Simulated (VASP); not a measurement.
# EuHg2 (P6/mmm) in VASP: further runs, part 2 of 2

VASP 6.6.1. Earlier steps stand in the parts before.

### Step 3. Single point, LDA, collinear spin, ferromagnetic start (31.17 Å³/atom)

This run uses another cell than the first one, of 31.17 Å³/atom.

INCAR

```
PREC     = Accurate       # precision mode
ENCUT    = 520            # plane-wave cutoff, eV
EDIFF    = 1E-6           # SCF threshold, eV
ISMEAR   = -1             # smearing method
SIGMA    = 0.05           # smearing width, eV
LREAL    = False          # projectors in reciprocal space
LASPH    = True           # aspherical terms in the spheres
NELM     = 150            # most SCF steps
ALGO     = Normal         # electronic algorithm
ISIF     = 2              # what is computed and relaxed
LWAVE    = False          # write WAVECAR
LCHARG   = False          # write CHGCAR
ISPIN    = 2              # spin polarisation
MAGMOM   = 7 0 0          # initial moments
LORBIT   = 11             # projections on sites
LMAXMIX  = 6              # l up to which the mixer works
GGA      = CA             # functional
NBANDS   = 32             # bands
```

KPOINTS

```
Automatic mesh
0
Gamma
  6 6 7
```

POSCAR

```
EuHg2
1.0
    5.2519073721      0.0000000000      0.0000000000
   -2.6259536861      4.5482852026      0.0000000000
    0.0000000000      0.0000000000      3.9151542885
Eu Hg
1 2
Direct
    0.0000000000      0.0000000000      0.0000000000
    0.3333333333      0.6666666667      0.5000000000
    0.6666666667      0.3333333333      0.5000000000
```

Potentials or basis: VASP PAW PBE potentials, release 64 (Eu, Hg).

Started as:

```
> cat potpaw_PBE.64/Eu/POTCAR potpaw_PBE.64/Hg/POTCAR > POTCAR
> mpirun -np 1 vasp_std > vasp.out
```

OUTCAR:

```text
PREC = Accurate
   ENCUT = 520
   EDIFF = 1E-6
   ISMEAR = -1
   LREAL = False
   LASPH = True
   NELM = 150
   ISIF = 2
   ISPIN = 2
   LORBIT = 11
   GGA = CA

 ion  position               nearest neighbor table
   1  0.000  0.000  0.000-   2 3.61   3 3.61   2 3.61   3 3.61   3 3.61   3 3.61   2 3.61   2 3.61
                             3 3.61   3 3.61   2 3.61   2 3.61
   2  0.333  0.667  0.500-   3 3.03   3 3.03   3 3.03   1 3.61   1 3.61   1 3.61   1 3.61   1 3.61
                             1 3.61
   3  0.667  0.333  0.500-   2 3.03   2 3.03   2 3.03   1 3.61   1 3.61   1 3.61   1 3.61   1 3.61
[... 1911 lines left out ...]
      direct lattice vectors                 reciprocal lattice vectors
     5.251907372  0.000000000  0.000000000     0.190407014  0.109931541  0.000000000
    -2.625953686  4.548285203  0.000000000     0.000000000  0.219863081  0.000000000
     0.000000000  0.000000000  3.915154289     0.000000000  0.000000000  0.255417776

 POSITION                                       TOTAL-FORCE (eV/Angst)
 -----------------------------------------------------------------------------------
      0.00000      0.00000      0.00000        -0.000000      0.000000     -0.000000
     -0.00000      3.03219      1.95758         0.000000      0.000000     -0.000000
      2.62595      1.51610      1.95758         0.000000     -0.000000      0.000000
 -----------------------------------------------------------------------------------
    total drift:                                0.000000     -0.000000      0.000000

  FREE ENERGIE OF THE ION-ELECTRON SYSTEM (eV)
  ---------------------------------------------------
  free  energy   TOTEN  =       -14.5827823349 eV

  energy  without entropy=      -14.5544376216  energy(sigma->0) =      -14.56860998

 total charge

# of ion       s       p       d       f       tot
--------------------------------------------------
    1        2.037   5.677   0.223   6.687  14.625
    2        0.873   0.316   9.271   0.000  10.460
    3        0.873   0.316   9.271   0.000  10.460
--------------------------------------------------
tot          3.783   6.308  18.765   6.687  35.544

 magnetization (x)

# of ion       s       p       d       f       tot
--------------------------------------------------
    1       -0.004  -0.087   0.068   6.675   6.652
    2       -0.011   0.017   0.001   0.000   0.006
    3       -0.011   0.017   0.001   0.000   0.006
--------------------------------------------------
tot         -0.027  -0.054   0.069   6.675   6.664
```

stdout:

```text
POSCAR found type information on POSCAR EuHg
 POSCAR found :  2 types and       3 ions
 scaLAPACK will be used
 -----------------------------------------------------------------------------
|                                                                             |
|                                                                             |
|     You enforced a specific xc type in the INCAR file but a different       |
|     I HOPE YOU KNOW WHAT YOU ARE DOING!                                     |
|                                                                             |
 -----------------------------------------------------------------------------

 LDA part: xc-table for (Slater(with rela. corr.)+CA(PZ))
 , standard interpolation
 POSCAR, INCAR and KPOINTS ok, starting setup
 FFT: planning ... GRIDC
 FFT: planning ... GRID_SOFT
 FFT: planning ... GRID
 WAVECAR not read
 entering main loop
```

Wall time 3.9 min (1 thread of Intel Xeon Platinum 8488C (Sapphire Rapids), shared host); peak memory 0.28 GiB.

What came out:

```yaml
Free_energy: -14.5828 eV
Pressure: -7.7 GPa
Net_moment: 7.12 μB per cell
Site_moments: Eu +6.65; Hg +0.01 μB
Valence_electrons_inside_the_program's_atomic_spheres: Eu 14.62; Hg 10.46
```

Stress tensor (GPa, compression positive):
```
-8.74  0.00  0.00
 0.00 -8.74  0.00
 0.00  0.00 -5.58
```

Levels at points of the mesh, in eV from the Fermi level:
Spin up:
| k point | band 20 | band 21 | band 22 | band 23 | band 24 | band 25 | band 26 | band 27 | band 28 | band 29 |
| --- | --- | --- | --- | --- | --- | --- | --- | --- | --- | --- |
| (0.00, 0.00, 0.00) | -0.34 | -0.33 | -0.33 | -0.26 | -0.26 | 0.05 | 0.45 | 3.50 | 3.50 | 3.89 |
| (0.50, 0.00, 0.00) | -0.35 | -0.35 | -0.33 | -0.31 | -0.31 | 0.13 | 1.93 | 2.32 | 2.43 | 3.54 |
Spin down:
```
           k point  band 14  band 15  band 16  band 17  band 18  band 19  band 20  band 21
(0.00, 0.00, 0.00)    -6.52    -6.52    -0.56     0.05     0.05     1.13     3.39     3.63
(0.50, 0.00, 0.00)    -6.30    -5.08    -4.75     0.03     0.13     2.59     2.90     3.14
```

Caveat: the cell stands under tension; the PAW data sets were made with another functional, which shifts forces and pressure a little; spin-orbit coupling is left out, which moves the levels of the heavy elements; semilocal functionals describe open f shells poorly, which spoils levels, moments and volumes. The state reached can hang on the start; a lower one may exist.

### Step 4. Single point, LDA, collinear spin, ferromagnetic start (31.17 Å³/atom)

This run uses another cell than the first one, of 31.17 Å³/atom.

INCAR

```
SYSTEM = EuHg2
PREC = Accurate ; ENCUT = 520
EDIFF = 1E-6 ; ISMEAR = -1
SIGMA = 0.05 ; LREAL = .False.
LASPH = .True. ; NELM = 150
ALGO = Normal ; ISIF = 2
LWAVE = .False. ; LCHARG = .False.
ISPIN = 2 ; MAGMOM = 7 0 0
LORBIT = 11 ; LMAXMIX = 6
GGA = CA ; NBANDS = 32
```

KPOINTS

```
Automatic mesh
0
Gamma
  6 6 7
  0 0 0
```

POSCAR is that of step 3.

Started as:

```
> cat potpaw_PBE.64/Eu/POTCAR potpaw_PBE.64/Hg/POTCAR > POTCAR
> mpirun -np 1 vasp_std > vasp.out
```

Wall time 4.1 min (1 thread of Intel Xeon Platinum 8488C (Sapphire Rapids), shared host); peak memory 0.29 GiB.

It converged, with:

```yaml
Free_energy: -14.5828 eV
Pressure: -7.7 GPa
Net_moment: 7.12 μB per cell
Site_moments: Eu +6.65; Hg +0.01 μB
Valence_electrons_inside_the_program's_atomic_spheres: Eu 14.62; Hg 10.46
```

Stress tensor (GPa, compression positive):
```
-8.74  0.00  0.00
 0.00 -8.74  0.00
 0.00  0.00 -5.58
```

Levels at points of the mesh, in eV from the Fermi level:
Spin up:
| k point | band 20 | band 21 | band 22 | band 23 | band 24 | band 25 | band 26 | band 27 | band 28 | band 29 |
| --- | --- | --- | --- | --- | --- | --- | --- | --- | --- | --- |
| (0.00, 0.00, 0.00) | -0.34 | -0.33 | -0.33 | -0.26 | -0.26 | 0.05 | 0.45 | 3.50 | 3.50 | 3.89 |
| (0.50, 0.00, 0.00) | -0.35 | -0.35 | -0.33 | -0.31 | -0.31 | 0.13 | 1.93 | 2.32 | 2.43 | 3.54 |
Spin down:
```csv
k point,band 13,band 14,band 15,band 16,band 17,band 18,band 19,band 20,band 21,band 22
"(0.00, 0.00, 0.00)",-6.72,-6.52,-6.52,-0.56,0.05,0.05,1.13,3.39,3.63,3.63
"(0.50, 0.00, 0.00)",-6.44,-6.30,-5.08,-4.75,0.03,0.13,2.59,2.90,3.14,3.84
```

Caveat: the cell stands under tension; the PAW data sets were made with another functional, which shifts forces and pressure a little; spin-orbit coupling is left out, which moves the levels of the heavy elements; semilocal functionals describe open f shells poorly, which spoils levels, moments and volumes. The state reached can hang on the start; a lower one may exist.
